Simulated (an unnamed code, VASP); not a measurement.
# Cross-check of CrTeSe between VASP and the unnamed code, part 2 of 2

Wanted: the spread between two codes on one cell, functional and k mesh. Of the first pair: The structure shown is the start of the unnamed-code relaxation below; VASP solves that cell, so the two are compared at the walk's first step.

VASP 6.6.1 and the unnamed code.

So far. Step 5 (unnamed code: relaxation, PBE): This is the run of step 2 again, met here at its other cell.

## Step 6: VASP: single point, PBE, relaxed cell, pair 2

Level of this step: PBE, spin-polarised from a ferromagnetic start; plane waves and PAW (Te, Se, Cr_pv) (VASP).

The same cell, functional, mesh and smearing now go to VASP, with its own data sets.

INCAR

```
SYSTEM = CrTeSe
PREC = Accurate
ENCUT = 400
EDIFF = 1E-06
NELM = 200
ISMEAR = -1
SIGMA = 0.05
LREAL = .FALSE.
ALGO = Normal
GGA = PE
NBANDS = 21
ISPIN = 2
MAGMOM = -0.17 -0.13 2.45
LASPH = .TRUE.
LMAXMIX = 4
LORBIT = 11
LWAVE = .FALSE.
LCHARG = .FALSE.
ISIF = 2
LDIPOL = .TRUE.
IDIPOL = 3
DIPOL = 0.5 0.5 0.321
LVHAR = .TRUE.
GGA_COMPAT = .FALSE.
NELMDL = -8
KPAR = 2
```

POSCAR

```
CrTeSe
1.0
    3.5763355693      0.0000000028      0.0000000000
   -1.7881677870      3.0971974540      0.0000000000
    0.0000000000      0.0000000000     29.7069190161
Te Se Cr
1 1 1
Direct
    0.0000000000      0.0000000000      0.2653815271
    0.6666666667      0.3333333333      0.3712056445
    0.3333333333      0.6666666667      0.3264932300
```

KPOINTS

```
Automatic mesh
0
Gamma
8 8 1
0 0 0
```

Potentials, in the order of the species: Te, Se and Cr_pv (PBE family, release 64).

On the command line:

```bash
mpirun -np 2 vasp_std
```

Numbers of over 12 decimals in the logs are rounded to 6 here.

What it wrote:

```text
[... set-up lines as in an earlier step ...]
 entering main loop
       N       E                     dE             d eps       ncg     rms          rms(c)
DAV:   1     0.119044931035E+03    0.11904E+03   -0.92831E+03  1064   0.656E+02
DAV:   2    -0.812846171207E+01   -0.12717E+03   -0.12442E+03  1109   0.187E+02
DAV:   3    -0.185489442077E+02   -0.10420E+02   -0.10295E+02  1079   0.480E+01
DAV:   4    -0.188390884760E+02   -0.29014E+00   -0.28920E+00  1190   0.868E+00
[...]
DAV:  35    -0.171463173073E+02   -0.12099E-05   -0.62903E-09   684   0.243E-04    0.925E-05
DAV:  36    -0.171463185954E+02   -0.12881E-05   -0.81008E-09   640   0.223E-04    0.653E-05
DAV:  37    -0.171463190560E+02   -0.46061E-06   -0.33616E-09   625   0.145E-04
   1 F= -.17146319E+02 E0= -.17138752E+02  d E =-.151349E-01  mag=     2.2909
```

OUTCAR, selected parts (step 6):

```text
  Total       -0.1139648     -0.1139648     -0.0900883     -0.0000000     -0.0000000      0.0000000
  in kB       -0.5549022     -0.5549022     -0.4386462     -0.0000000     -0.0000000      0.0000000
  external PRESSURE =      -0.5161502 kB  Pullay stress =       0.0000000 kB

 POSITION                                       TOTAL-FORCE (eV/Angst)
 -----------------------------------------------------------------------------------
      0.00000      0.00000      7.88367        -0.000000      0.000000     -0.009662
      1.78817      1.03240     11.02738        -0.000000     -0.000000      0.018468
     -0.00000      2.06480      9.69911         0.000000      0.000000     -0.008806
 -----------------------------------------------------------------------------------
    total drift:                                0.000001      0.000000      0.000283

  FREE ENERGIE OF THE ION-ELECTRON SYSTEM (eV)
  ---------------------------------------------------
  free  energy   TOTEN  =       -17.1463190560 eV

  energy  without entropy=      -17.1311841689  energy(sigma->0) =      -17.13875161

 magnetization (x)
# of ion       s       p       d       tot
------------------------------------------
    1       -0.005  -0.185   0.001  -0.189
    2       -0.004  -0.155   0.011  -0.148
    3        0.040   0.020   2.553   2.612
--------------------------------------------------
tot          0.030  -0.320   2.565   2.276

[... 1 part as in an earlier step ...]

[... 2 further parts left out ...]
[key lines of the parts left out:]
E-fermi :  -2.9585
```

## Step 7: Differences

What differs besides the data sets and the points named for the pairs above, as far as they apply: the data sets hold 46 valence electrons in the unnamed code (on its default PAW (the set named soft_2) files) and 24 in VASP; site moments are counted in spheres of each program's own size. Total energies have different zeros and are not compared.

The two programs side by side:

| quantity | unnamed code | VASP | difference |
| --- | --- | --- | --- |
| total moment (μB) | 2.29 | 2.29 | 0.00 |
| moment on Cr3 (μB) | 2.45 | 2.61 | -0.16 |
| moment on Te1 (μB) | -0.17 | -0.19 | +0.02 |
| moment on Se2 (μB) | -0.13 | -0.15 | +0.02 |

The largest component of a force difference here is 17 meV/Å. Where the cell holds vacuum, a pressure given here is an average over it and none of the material.

## Step 8: unnamed code: single point, PBE, pair 3

With cell and atoms fixed, the geometry can't cause a difference; cores, projectors, grids and the points listed under the comparison can.

The cell is taken from a series of runs on this material, whose earlier steps may have relaxed, scaled, displaced or heated it; both programs get it as it stands.

input.yaml

```yaml
crystal:
  lattice:
    - [3.5763355693, 2.8e-09, 0.0]
    - [-1.788167787, 3.097197454, 0.0]
    - [0.0, 0.0, 29.7069190161]
  atoms:
    - { symbol: Te, position: [0.0, 0.0, 0.2653815271] }
    - { symbol: Se, position: [0.6666666667, 0.3333333333, 0.3712056445] }
    - { symbol: Cr, position: [0.3333333333, 0.6666666667, 0.32649323], spin: 3.0 }
  periodic: [true, true, false]
magnetization:
  spin_polarized: true
kpoints:
  mp_grid: { grid: [11, 11, 1] }
scf:
  occupations: { method: fermi_dirac, width: 0.05 }
hamiltonian:
  xc: pbe
  pseudopotentials: { kind: paw }
output:
  optics:
    e_range: [0, 10]
    de: 0.05
    sigma: 0.15
    drude_damping: 0.1
    nscf_kmesh: { grid: [21, 21, 1] }
    bands: { spectra_wanted_up_to: 10 }
```

On the command line:

```bash
dft run input.yaml --threads 4 --pin off --max-ram 8192MiB --backend cpu --events-out ev --progress --plain --runs-dir out
```

What it wrote:

```text
[...]
Crystal: 3 atoms, lattice volume = 329.052 Å³
Basis set: ecut = 420 eV, 6309 PW (Γ)
Bands: 30, of which v1, the nominal top of the filled ones, is band 23 counted from 1 (22 counted from 0)
Symmetry: 6 space group operations
[...]
k-points: 16 of 121 (time reversal used)
[...]
Starting moments: Σ|m| = 3 μB on 1 of 3 sites
[...]
k-point 1 ↑: bands = [... 19 lower, -6.8236, -6.4770, -6.4617, -5.5432, -4.2753, -3.9584, -2.7733, -2.2857, ... 3 higher]
  k-point 2 ↑: bands = [... 19 lower, -7.0866, -6.6095, -6.5793, -5.7420, -4.8555, -4.2332, -3.5940, -2.5265, ... 3 higher]
  k-point 15 ↓: bands = [... 19 lower, -7.9581, -7.0761, -6.9907, -3.4737, -3.2331, -3.1355, -2.6031, -2.0067, ... 3 higher]
  the weakly bound empty levels are not read free of the cell's end (no_gap_told)
[key lines of the parts left out:]
SCF converged after 14 iterations
Magnetization: 2.4274 μB (24.2137 up, 21.7863 down)
Free energy (F): -15827.759660 eV
Fermi energy:    -5.235144 eV
```

The job ended after 97 s (4 threads of Intel Xeon 6975P-C (Granite Rapids), shared host; peak memory 2.9 GiB).

## Step 9: VASP: single point, PBE, pair 3

The same cell, functional, mesh and smearing now go to VASP, with its own data sets.

INCAR, as its differences from that of step 6:

```diff
@@ -12,3 +12,3 @@
 ISPIN = 2
-MAGMOM = -0.17 -0.13 2.45
+MAGMOM = -0.14 -0.12 2.5
 LASPH = .TRUE.
```

POSCAR is that of step 6.

KPOINTS

```
Automatic mesh
0
Gamma
11 11 1
0 0 0
```

On the command line:

```bash
mpirun -np 2 vasp_std
```

What it wrote:

```text
[... set-up lines as in an earlier step ...]
 entering main loop
       N       E                     dE             d eps       ncg     rms          rms(c)
DAV:   1     0.117406014062E+03    0.11741E+03   -0.92257E+03  1696   0.653E+02
DAV:   2    -0.813683797763E+01   -0.12554E+03   -0.12267E+03  1733   0.185E+02
DAV:   3    -0.185368103937E+02   -0.10400E+02   -0.10279E+02  1713   0.475E+01
DAV:   4    -0.188319233279E+02   -0.29511E+00   -0.29427E+00  1897   0.861E+00
[...]
DAV:  35    -0.171554522903E+02   -0.20810E-05   -0.20882E-08  1122   0.362E-04    0.102E-04
DAV:  36    -0.171554534674E+02   -0.11771E-05   -0.57786E-09   993   0.202E-04    0.576E-05
DAV:  37    -0.171554541945E+02   -0.72701E-06   -0.64202E-09  1010   0.184E-04
   1 F= -.17155454E+02 E0= -.17148831E+02  d E =-.132461E-01  mag=     2.4281
```

Hardware: 2 MPI ranks of Intel Xeon Platinum 8259CL at 2.50GHz (Skylake/Cascade Lake), shared host.

From OUTCAR (step 9):

```text
  Total       -0.1138473     -0.1138473      0.1320181     -0.0000000      0.0000000      0.0000000
  in kB       -0.5543304     -0.5543304      0.6428049     -0.0000000      0.0000000      0.0000000
  external PRESSURE =      -0.1552853 kB  Pullay stress =       0.0000000 kB

 POSITION                                       TOTAL-FORCE (eV/Angst)
 -----------------------------------------------------------------------------------
      0.00000      0.00000      7.88367        -0.000000      0.000000     -0.108451
      1.78817      1.03240     11.02738         0.000000      0.000000      0.050617
     -0.00000      2.06480      9.69911         0.000000     -0.000000      0.057834
 -----------------------------------------------------------------------------------
    total drift:                                0.000001      0.000000      0.000300

  FREE ENERGIE OF THE ION-ELECTRON SYSTEM (eV)
  ---------------------------------------------------
  free  energy   TOTEN  =       -17.1554541945 eV

  energy  without entropy=      -17.1422080998  energy(sigma->0) =      -17.14883115

 magnetization (x)
# of ion       s       p       d       tot
------------------------------------------
    1       -0.003  -0.152   0.002  -0.153
    2       -0.004  -0.147   0.011  -0.139
    3        0.040   0.023   2.607   2.670
--------------------------------------------------
tot          0.033  -0.276   2.620   2.378

[... 1 part as in an earlier step ...]

[... 2 further parts left out ...]
[key lines of the parts left out:]
E-fermi :  -2.9386
```

## Step 10: Side by side

What differs besides the data sets and the points named for the pairs above, as far as they apply: the data sets hold 46 valence electrons in the unnamed code (on its default PAW (the set named soft_2) files) and 24 in VASP. Total energies have different zeros and are not compared.

Compared:

| quantity | unnamed code | VASP | difference |
| --- | --- | --- | --- |
| total moment (μB) | 2.43 | 2.43 | 0.00 |
| moment on Cr3 (μB) | 2.50 | 2.67 | -0.17 |
| moment on Te1 (μB) | -0.14 | -0.15 | +0.02 |
| moment on Se2 (μB) | -0.12 | -0.14 | +0.02 |

Where the cell holds vacuum, a pressure given here is an average over it and none of the material.

## Step 11: Results

| Property | Result |
| --- | --- |
| r.m.s. force difference (single point, PBE, start cell, pair 1) | 0.42 % of the r.m.s. force |
| difference in total moment (single point, PBE, relaxed cell, pair 2) | -0.0034 μB |
| r.m.s. force difference (single point, PBE, relaxed cell, pair 2) | 6.9 meV/Å |
| difference in total moment (single point, PBE, pair 3) | -6.7e-4 μB |

What this shows: The r.m.s. force difference is 6.9 meV/Å (single point, PBE, relaxed cell, pair 2), within the 12 meV/Å picked in this series as the mark of a large difference. The data sets hold unlike numbers of valence electrons (46 in the unnamed code and 24 in VASP), so part of the differences may come from the potentials. Pairs 2 and 3 hold one cell, so they aren't independent. 1 further pair of this series is not shown here. Such differences can come from data sets, numerical settings and the points named under the comparisons, not from the functional's error against experiment.

[Lines on the potential files, build, host, timing and source positions are cut from VASP's logs without a mark.]

[Logs are printed without paths, hosts, clocks, repeated set-up lines and the standing remarks that a program may print on its own settings, such as how far it seeks lower states.]

[Hosts, paths, dates, database ids (printed as entryN), source tags and the programs' standing remarks are cut or masked in the printed files.]

[VASP runs that did not converge can be left out without a line of their own.]
